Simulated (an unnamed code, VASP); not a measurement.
# Ti (hcp) in two plane-wave programs, part 2 of 2

Aim: how closely do two programs agree when they are given the same cell, functional and k mesh? The cell is taken from a series of runs on this material, whose earlier steps may have relaxed, scaled, displaced or heated it; both programs get it as it stands.

VASP 6.6.1 and the unnamed code.

So far. Step 2 (unnamed code: single point, B3LYP): The run ends at a pressure of 5.22 GPa.

## 3. VASP: single point, B3LYP

Level of this step: B3LYP; plane waves and PAW (Ti_sv) (VASP).

The same cell, functional (in two slightly different forms), mesh and smearing now go to VASP, with its own data sets.

Lines of VASP's logs that name or quote its potential files are left out.

The run reads the wave functions of an earlier VASP run, which isn't shown here.

INCAR reads:

```
SYSTEM = Ti
PREC = Accurate
ENCUT = 400
EDIFF = 1E-06
NELM = 100
ISMEAR = -1
SIGMA = 0.05
LREAL = .FALSE.
ALGO = Normal
LHFCALC = .TRUE.
AEXX = 0.2
GGA = B3
AGGAX = 0.72
AGGAC = 0.81
ALDAC = 0.19
LASPH = .TRUE.
NBANDS = 18
PRECFOCK = Fast
LORBIT = 11
LWAVE = .FALSE.
LCHARG = .FALSE.
KPAR = 8
ISIF = 2
```

POSCAR reads:

```
Ti
1.0
    2.9014082666      0.0000000000      0.0000000000
   -1.4507041333      2.5126932656      0.0000000000
    0.0000000000      0.0000000000      4.5884588985
Ti
2
Direct
    0.3333333333      0.6666666667      0.2500000000
    0.6666666667      0.3333333333      0.7500000000
```

KPOINTS reads:

```
Automatic mesh
0
Gamma
9 9 5
0 0 0
```

Potentials, in the order of the species: Ti_sv (PBE family, release 64).

Run with:

```
$ mpirun -np 8 vasp_std
```

Numbers of over 12 decimals in the logs are rounded to 6 here.

The program printed:

```text
[banner, memory and clock lines left out]
running    8 mpi-ranks, on    1 nodes
 distrk:  each k-point on    1 cores,    8 groups
 distr:  one band on    1 cores,    1 groups

 POSCAR found type information on POSCAR Ti
 POSCAR found :  1 types and       2 ions
|                                                                             |
|           W    W    AA    RRRRR   N    N  II  N    N   GGGG   !!!           |
|           W    W   A  A   R    R  NN   N  II  NN   N  G    G  !!!           |
|           W    W  A    A  R    R  N N  N  II  N N  N  G       !!!           |
|           W WW W  AAAAAA  RRRRR   N  N N  II  N  N N  G  GGG   !            |
|           WW  WW  A    A  R   R   N   NN  II  N   NN  G    G                |
|           W    W  A    A  R    R  N    N  II  N    N   GGGG   !!!           |
|                                                                             |
|     For optimal performance we recommend to set                             |
|       NCORE = 2 up to number-of-cores-per-socket                            |
|     NCORE specifies how many cores store one orbital (NPAR=cpu/NCORE).      |
|     This setting can greatly improve the performance of VASP for DFT.       |
|     The default, NCORE=1 might be grossly inefficient on modern             |
|     multi-core architectures or massively parallel machines. Do your        |
|     Unfortunately you need to use the default for GW and RPA                |
|     calculations (for HF NCORE is supported but not extensively tested      |
|     yet).                                                                   |
|                                                                             |

|                                                                             |
|               ----> ADVICE to this user running VASP <----                  |
|                                                                             |
|     You enforced a specific xc type in the INCAR file but a different       |
|     [... a line on the potential file left out ...]
|     I HOPE YOU KNOW WHAT YOU ARE DOING!                                     |
|                                                                             |

 LDA part: xc-table for (Slater(with rela. corr.)+VWN3), standard interpolation
 found WAVECAR, reading the header
 POSCAR, INCAR and KPOINTS ok, starting setup
 FFT: planning ... GRIDC
 FFT: planning ... GRID_SOFT
 FFT: planning ... GRID
 reading WAVECAR
 the WAVECAR file was read successfully
 initial charge from wavefunction
 entering main loop
       N       E                     dE             d eps       ncg     rms          rms(c)
DAV:   1    -0.178929453676E+02   -0.17893E+02   -0.89560E-01  1296   0.787E+00    0.176E+00
DAV:   2    -0.178914936282E+02    0.14517E-02   -0.60774E-02  1400   0.302E+00    0.820E-01
DAV:   3    -0.178881358746E+02    0.33578E-02   -0.22959E-02  1842   0.155E+00    0.319E-01
DAV:   4    -0.178883170468E+02   -0.18117E-03   -0.29178E-03  1822   0.404E-01    0.175E-01
DAV:   5    -0.178883197743E+02   -0.27275E-05   -0.26693E-04  1904   0.159E-01    0.103E-01
DAV:   6    -0.178883096031E+02    0.10171E-04   -0.86791E-05  1916   0.108E-01    0.595E-02
DAV:   7    -0.178883129974E+02   -0.33943E-05   -0.27191E-05  1846   0.511E-02    0.351E-02
DAV:   8    -0.178883161817E+02   -0.31843E-05   -0.65910E-06  1470   0.197E-02    0.209E-02
DAV:   9    -0.178883178061E+02   -0.16244E-05   -0.18413E-06  1006   0.949E-03    0.125E-02
DAV:  10    -0.178883185669E+02   -0.76082E-06   -0.66263E-07   798   0.667E-03
   1 F= -.17888319E+02 E0= -.17886099E+02  d E =-.443849E-02
```

Hardware: 8 MPI ranks of AMD EPYC 9R45 (Zen 5), shared host.

OUTCAR, selected parts (step 3):

```text
ion  position               nearest neighbor table
   1  0.333  0.667  0.250-   2 2.84   2 2.84   2 2.84   2 2.84   2 2.84   2 2.84
   2  0.667  0.333  0.750-   1 2.84   1 2.84   1 2.84   1 2.84   1 2.84   1 2.84

  LATTYP: Found a hexagonal cell.
 ALAT       =     2.9014082666
 C/A-ratio  =     1.5814592353

 Subroutine GETGRP returns: Found 24 space group operations
 (whereof 12 operations were pure point group operations)

The static configuration has the point symmetry D_3d.
 The point group associated with its full space group is D_6h.

 Found     36 irreducible k-points:

   k-points           NKPTS =     36   k-points in BZ     NKDIM =    405   number of bands    NBANDS=     18

   dimension x,y,z NGX =    20 NGY =   20 NGZ =   30
   dimension x,y,z NGXF=    40 NGYF=   40 NGZF=   60

   ENCUT  =  400.0 eV  29.40 Ry    5.42 a.u.   4.73  4.73  7.48*2*pi/ulx,y,z

   NELECT =      24.0000    total number of electrons

 k-points in reciprocal lattice and weights: Automatic mesh
   0.00000000  0.00000000  0.00000000       0.002
   0.11111111  0.00000000  0.00000000       0.015
   0.22222222 -0.00000000  0.00000000       0.015
   0.33333333  0.00000000  0.00000000       0.015
   0.44444444 -0.00000000  0.00000000       0.015
   0.11111111  0.11111111  0.00000000       0.015
   0.22222222  0.11111111  0.00000000       0.030
   0.33333333  0.11111111  0.00000000       0.030
   0.44444444  0.11111111  0.00000000       0.015
[...]
0.33333333  0.22222222  0.40000000       0.059
   0.33333333  0.33333333  0.40000000       0.010

  exchange ACFDT corr.  =         0.00000000  see jH, gK, PRB 81, 115126

 average (electrostatic) potential at core
       1 -67.1491       2 -67.1491

 E-fermi :   9.1401

 k-point     1 :       0.0000    0.0000    0.0000
  band No.  band energies     occupation
    ...
      6     -26.5418      2.00000
      7     -26.4791      2.00000
      8     -26.4791      2.00000
      9       1.5787      2.00000
     10       5.4619      2.00000
     11      10.0554      0.00000
     12      10.3894      0.00000
     13      10.3894      0.00000
     14      10.6121      0.00000
     15      11.0688      0.00000
    ...

 k-point     2 :       0.1111    0.0000    0.0000
  band No.  band energies     occupation
    ...
      6     -26.5551      2.00000
      7     -26.5484      2.00000
      8     -26.4869      2.00000
      9       1.9713      2.00000
     10       5.7529      2.00000
     11       9.3216      0.05168
     12       9.7113      0.00002
     13      10.6569      0.00000
     14      10.8282      0.00000
     15      11.0207      0.00000
    ...

 k-point     3 :       0.2222   -0.0000    0.0000
  band No.  band energies     occupation
    ...
      8     -26.5090      2.00000
      9       3.0555      2.00000
     10       6.3644      2.00000
     11       7.8801      2.00000
     12       8.4271      2.00000
     13      10.4587      0.00000
     14      10.9022      0.00000
     15      10.9415      0.00000
     16      11.4240      0.00000
     17      11.6124      0.00000
    ...

  Total        0.9528366      0.9528366      0.5807803      0.0000000      0.0000000      0.0000000
  in kB       45.6366615     45.6366615     27.8168102      0.0000000      0.0000000      0.0000000
  external PRESSURE =      39.6967111 kB  Pullay stress =       0.0000000 kB

  energy-cutoff  :      400.00
  volume of cell :       33.45
      direct lattice vectors                 reciprocal lattice vectors
     2.901408267  0.000000000  0.000000000     0.344660216  0.198989669  0.000000000
    -1.450704133  2.512693266  0.000000000     0.000000000  0.397979337  0.000000000
     0.000000000  0.000000000  4.588458898     0.000000000  0.000000000  0.217938097

 POSITION                                       TOTAL-FORCE (eV/Angst)
 -----------------------------------------------------------------------------------
     -0.00000      1.67513      1.14711         0.000000     -0.000000      0.000000
      1.45070      0.83756      3.44134        -0.000000      0.000000      0.000000
 -----------------------------------------------------------------------------------
    total drift:                               -0.000000     -0.000000     -0.000001

  FREE ENERGIE OF THE ION-ELECTRON SYSTEM (eV)
  ---------------------------------------------------
  free  energy   TOTEN  =       -17.8883185669 eV

  energy  without entropy=      -17.8838800723  energy(sigma->0) =      -17.88609932

 total charge
# of ion       s       p       d       tot
------------------------------------------
    1        2.259   6.150   1.867  10.276
    2        2.259   6.150   1.867  10.276
--------------------------------------------------
tot          4.518  12.300   3.733  20.551

[... 3 further parts left out ...]
```

The k-mesh is coarse for a metal.

The run ends at a pressure of 3.97 GPa.

## 4. Differences

Known differences besides the potentials themselves: exact exchange at q = 0 is treated differently, which shows on coarse meshes; VASP keeps PBE cores, the unnamed code makes them for the functional; the cutoff is 420 eV in the unnamed code and 400 eV in VASP; VASP's log shows a relativistic correction to its local exchange, the unnamed code's none; VASP takes a coarser grid for exact exchange (PRECFOCK = Fast). Total energies have different zeros and are not compared.

The two programs side by side:

| quantity | unnamed code | VASP | difference |
| --- | --- | --- | --- |
| pressure (GPa) | 5.22 | 3.97 | +1.25 |

## 5. Summary of results

| Item | Value |
| --- | --- |
| difference in pressure (single point, B3LYP) | 1.2 GPa |

**Reading.** The difference in pressure is 1.2 GPa (single point, B3LYP), beyond the 1 GPa picked in this series as the mark of a large difference. What causes the difference of the single point, B3LYP pair stays open here. Such differences can come from data sets, numerical settings and the points named under the comparisons, not from the functional's error against experiment.

[Lines on the potential files, build, host, timing and source positions are cut from VASP's logs without a mark.]

[Logs are printed without paths, hosts, clocks, repeated set-up lines and the standing remarks that a program may print on its own settings, such as how far it seeks lower states.]

[Hosts, paths, dates, database ids (printed as entryN), source tags and the programs' standing remarks are cut or masked in the printed files.]

[VASP runs that did not converge can be left out without a line of their own.]
